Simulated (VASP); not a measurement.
# Lattice of HfTe3 across functionals, part 4 of 4

Aim: relax HfTe3 with several functionals, and compare the cells. The start is a computed cell from the Materials Project.

VASP 6.6.1, plane waves and PAW; the level of theory is named at each step.

So far. Step 3 (Relaxation with PBEsol): It ends at 27.70 Å³/atom, -9.4 % from the start, with 0.01 GPa left. The conventional cell has a = 5.900, b = 3.739 and c = 10.112 Å. Step 4 (Relaxation with r2SCAN): It ends at 30.12 Å³/atom, -1.5 % from the start, with 0.00 GPa left. The conventional cell has a = 5.992, b = 3.922 and c = 10.355 Å.

### Step 8. Relaxation with SCAN

This step: SCAN; plane waves and PAW (Hf_pv, Te) (VASP 6.6.1).

SCAN adds the kinetic-energy density; it is numerically more delicate than r2SCAN.

The input, INCAR:

```
SYSTEM = HfTe3
PREC = Accurate
ENCUT = 520
EDIFF = 1E-06
NELM = 100
ISMEAR = -1
SIGMA = 0.05
LREAL = .FALSE.
ALGO = Normal
METAGGA = SCAN
LASPH = .TRUE.
NBANDS = 36
LORBIT = 11
LWAVE = .FALSE.
LCHARG = .FALSE.
KPAR = 8
IBRION = 2
NSW = 60
ISIF = 3
EDIFFG = -0.01
```

The input, POSCAR:

```
HfTe3
1.0
    5.9467529013      0.0000000000      0.0000000000
    0.0000000000      3.9845076400      0.0000000000
   -1.4191061618      0.0000000000     10.3215976406
Hf Te
2 6
Direct
    0.2872549200      0.7500000000      0.1590253700
    0.7127450800      0.2500000000      0.8409746300
    0.4386488800      0.7500000000      0.6799736000
    0.5613511200      0.2500000000      0.3200264000
    0.7626237900      0.7500000000      0.0495296300
    0.2373762100      0.2500000000      0.9504703700
    0.9023559000      0.7500000000      0.6733292700
    0.0976441000      0.2500000000      0.3266707300
```

The input, KPOINTS:

```
Automatic mesh
0
Gamma
4 6 3
0 0 0
```

Potentials, in the order of the species: Hf_pv and Te (PBE family, release 64).

Command:

```sh
mpirun -np 8 vasp_std
```

What it wrote:

```text
[... set-up lines as in an earlier step ...]
 entering main loop
       N       E                     dE             d eps       ncg     rms          rms(c)
DAV:   1    -0.257620119567E+02   -0.25762E+02   -0.24950E+04  2152   0.135E+03
DAV:   2    -0.340651398223E+03   -0.31489E+03   -0.30660E+03  2468   0.264E+02
DAV:   3    -0.365770373585E+03   -0.25119E+02   -0.24603E+02  2460   0.605E+01
DAV:   4    -0.366559087143E+03   -0.78871E+00   -0.78408E+00  2824   0.118E+01
[...]
DAV:  16    -0.354191284775E+03    0.41683E-05   -0.34710E-07  1328   0.342E-03    0.183E-03
DAV:  17    -0.354191283418E+03    0.13570E-05   -0.12052E-07  1320   0.176E-03    0.133E-03
DAV:  18    -0.354191283231E+03    0.18659E-06   -0.30120E-08  1312   0.878E-04
   1 F= -.35419128E+03 E0= -.35417497E+03  d E =-.354191E+03
[... from here on, the cycles between the ionic steps are left out ...]
   2 F= -.35426728E+03 E0= -.35425206E+03  d E =-.759964E-01
   3 F= -.35426847E+03 E0= -.35425319E+03  d E =-.771893E-01
   5 F= -.35430228E+03 E0= -.35428718E+03  d E =-.338093E-01
   7 F= -.35431070E+03 E0= -.35429573E+03  d E =-.841530E-02
   9 F= -.35431214E+03 E0= -.35429649E+03  d E =-.143861E-02
  11 F= -.35431300E+03 E0= -.35429714E+03  d E =-.867541E-03
  13 F= -.35431300E+03 E0= -.35429712E+03  d E =-.865841E-03
  15 F= -.35431386E+03 E0= -.35429759E+03  d E =-.863179E-03
  17 F= -.35431504E+03 E0= -.35429864E+03  d E =-.117396E-02
  19 F= -.35431614E+03 E0= -.35430006E+03  d E =-.109911E-02
  21 F= -.35431622E+03 E0= -.35430025E+03  d E =-.118590E-02
  23 F= -.35431633E+03 E0= -.35430037E+03  d E =-.108020E-03
  25 F= -.35431641E+03 E0= -.35430044E+03  d E =-.892869E-04
  26 F= -.35431643E+03 E0= -.35430045E+03  d E =-.101000E-03
[...]
reached required accuracy - stopping structural energy minimisation
```

Elapsed: 28 min, on 8 MPI ranks of AMD EPYC 9R45, shared host; peak memory 4.2 GiB.

OUTCAR, selected parts (step 8):

```text
  Total        0.0018258     -0.0148655     -0.0291505      0.0000000      0.0000000     -0.0004881
  in kB        0.0125466     -0.1021513     -0.2003138      0.0000000      0.0000000     -0.0033539
  external PRESSURE =      -0.0966395 kB  Pullay stress =       0.0000000 kB

 POSITION                                       TOTAL-FORCE (eV/Angst)
 -----------------------------------------------------------------------------------
      1.48156      2.89748      1.68635        -0.001338     -0.000000      0.002407
      3.01937      0.96583      8.48768         0.001338     -0.000000     -0.002407
      1.56977      2.89748      6.87259         0.003240     -0.000000      0.005842
      2.93117      0.96583      3.30144        -0.003240      0.000000     -0.005842
      4.45246      2.89748      0.52712         0.002503     -0.000000      0.000803
      0.04848      0.96583      9.64691        -0.002503     -0.000000     -0.000803
      4.44467      2.89748      6.83013        -0.005650     -0.000000     -0.006527
      0.05626      0.96583      3.34390         0.005650     -0.000000      0.006527
 -----------------------------------------------------------------------------------
    total drift:                                0.000000     -0.000000      0.000000

  FREE ENERGIE OF THE ION-ELECTRON SYSTEM (eV)
  ---------------------------------------------------
  free  energy   TOTEN  =      -354.3164256928 eV

  energy  without entropy=     -354.2844834122  energy(sigma->0) =     -354.30045455

[... 2 parts as in an earlier step ...]

[... 2 further parts left out ...]
[key lines of the parts left out:]
E-fermi :   5.7737
```

The bonds form layers, held to each other by dispersion, which SCAN holds only at short range, so the spacing between them may come out too wide.

It ends at 29.14 Å³/atom, -4.7 % from the start, with -0.01 GPa left. The conventional cell has a = 5.929, b = 3.863 and c = 10.281 Å.

### Step 9. Relaxation with rev-vdW-DF2

This step: rev-vdW-DF2; plane waves and PAW (Hf_pv, Te) (VASP 6.6.1).

rev-vdW-DF2 revises the exchange of vdW-DF2 for solids.

Changes to INCAR since step 8:

```diff
@@ -9,3 +9,8 @@
 ALGO = Normal
-METAGGA = SCAN
+GGA = MK
+AGGAC = 0
+LUSE_VDW = .TRUE.
+PARAM1 = 0.1234
+PARAM2 = 0.711357
+ZAB_VDW = -1.8867
 LASPH = .TRUE.
```

POSCAR is that of step 8.

KPOINTS is that of step 8.

Command:

```sh
mpirun -np 8 vasp_std
```

What it wrote:

```text
[... set-up lines as in an earlier step ...]
 entering main loop
       N       E                     dE             d eps       ncg     rms          rms(c)
DAV:   1     0.300012886587E+03    0.30001E+03   -0.24360E+04  2184   0.131E+03
DAV:   2    -0.649270302378E+01   -0.30651E+03   -0.29832E+03  2492   0.255E+02
DAV:   3    -0.304462041858E+02   -0.23954E+02   -0.23490E+02  2460   0.584E+01
DAV:   4    -0.311766139535E+02   -0.73041E+00   -0.72661E+00  2864   0.112E+01
[...]
DAV:  13    -0.295200604898E+02   -0.46956E-05   -0.18407E-05  2664   0.189E-02    0.346E-02
DAV:  14    -0.295200549594E+02    0.55304E-05   -0.21400E-05  2504   0.161E-02    0.212E-02
DAV:  15    -0.295200551435E+02   -0.18408E-06   -0.43096E-06  2240   0.719E-03
   1 F= -.29520055E+02 E0= -.29503451E+02  d E =-.295201E+02
[... from here on, the cycles between the ionic steps are left out ...]
   2 F= -.29622178E+02 E0= -.29605371E+02  d E =-.102122E+00
   3 F= -.29632987E+02 E0= -.29617083E+02  d E =-.112932E+00
   4 F= -.29673318E+02 E0= -.29658723E+02  d E =-.403303E-01
   5 F= -.29674442E+02 E0= -.29660038E+02  d E =-.414545E-01
   6 F= -.29686421E+02 E0= -.29671572E+02  d E =-.119786E-01
   7 F= -.29686775E+02 E0= -.29671965E+02  d E =-.123328E-01
   8 F= -.29696746E+02 E0= -.29681974E+02  d E =-.997128E-02
[...]
hard stop encountered!  aborting job ...
[...]
soft stop encountered!  aborting job ...
   9 F= -.29701034E+02 E0= -.29686574E+02  d E =-.289203E-01
 deleting file STOPCAR
```

It took 10 min on 8 MPI ranks; peak memory 8.1 GiB.

The run was stopped at its time limit, by a STOPCAR file.

By then 8 ionic steps had been finished.

More ranks or a longer limit would be the way on, or going on from the last geometry.

### Step 10. The cells as a table

This step: relaxed cells at several levels; plane waves and PAW (VASP 6.6.1).

No new run; the numbers come from the runs before.

Lengths are those of the conventional cell; cost is the wall time of each run, as given at its step, times its ranks, without the set-up around it. Results by level, by row:

```csv
level,volume (Å³/atom),change from the start (%),a (Å),b (Å),c (Å),cost (core minutes)
LDA,26.99,-11.7,5.865,3.727,9.973,62.3
PBEsol,27.7,-9.4,5.9,3.739,10.11,106
r2SCAN,30.12,-1.5,5.992,3.922,10.36,132
SCAN,29.14,-4.7,5.929,3.863,10.28,227
```

### Step 11. Results

| Property | Result |
| --- | --- |
| volume, LDA | 26.99 Å³/atom |
| volume, PBEsol | 27.70 Å³/atom |
| volume, r2SCAN | 30.12 Å³/atom |
| volume, SCAN | 29.14 Å³/atom |

What this shows: For HfTe3 the levels give volumes between 26.99 Å³/atom (LDA) and 30.12 Å³/atom (r2SCAN), a spread of 11.6 %, while the cost of the finished runs spans a factor of 3.6. The costs hold the number of ionic steps as well as the price of the functional. The bonds form layers, so levels without dispersion can't be trusted for the spacing between them. Within 0.02 Å all end in space group P2_1/m; the runs can't lower the symmetry of the start. The k-sampling is coarse for a metal, so the Fermi level, pressures and the shape of the cell carry errors. Spin-orbit coupling is left out. Not obtained: r2SCAN + rVV10, because the run hit its time limit. Not obtained: vdW-DF-cx, because the run hit its time limit. Not obtained: optB88-vdW, because the run hit its time limit. Not obtained: rev-vdW-DF2, because the run hit its time limit. Each is a single relaxation on the plane waves of the start cell, so larger changes of volume carry a basis-set error that was not tested here. Zero-point and thermal expansion are not included.

[Lines on the potential files, build, host, timing and source positions are cut from VASP's logs without a mark.]

[Logs are printed without paths, hosts, clocks, repeated set-up lines and the standing remarks that a program may print on its own settings, such as how far it seeks lower states.]

[Hosts, paths, dates, database ids (printed as entryN), source tags and the programs' standing remarks are cut or masked in the printed files.]

[A measured line is paired with the nearest computed mode of its activity, which favours agreement.]

[In band tables of VASP the shares of atoms and orbitals are scaled to a sum of 1 inside the atoms' spheres.]
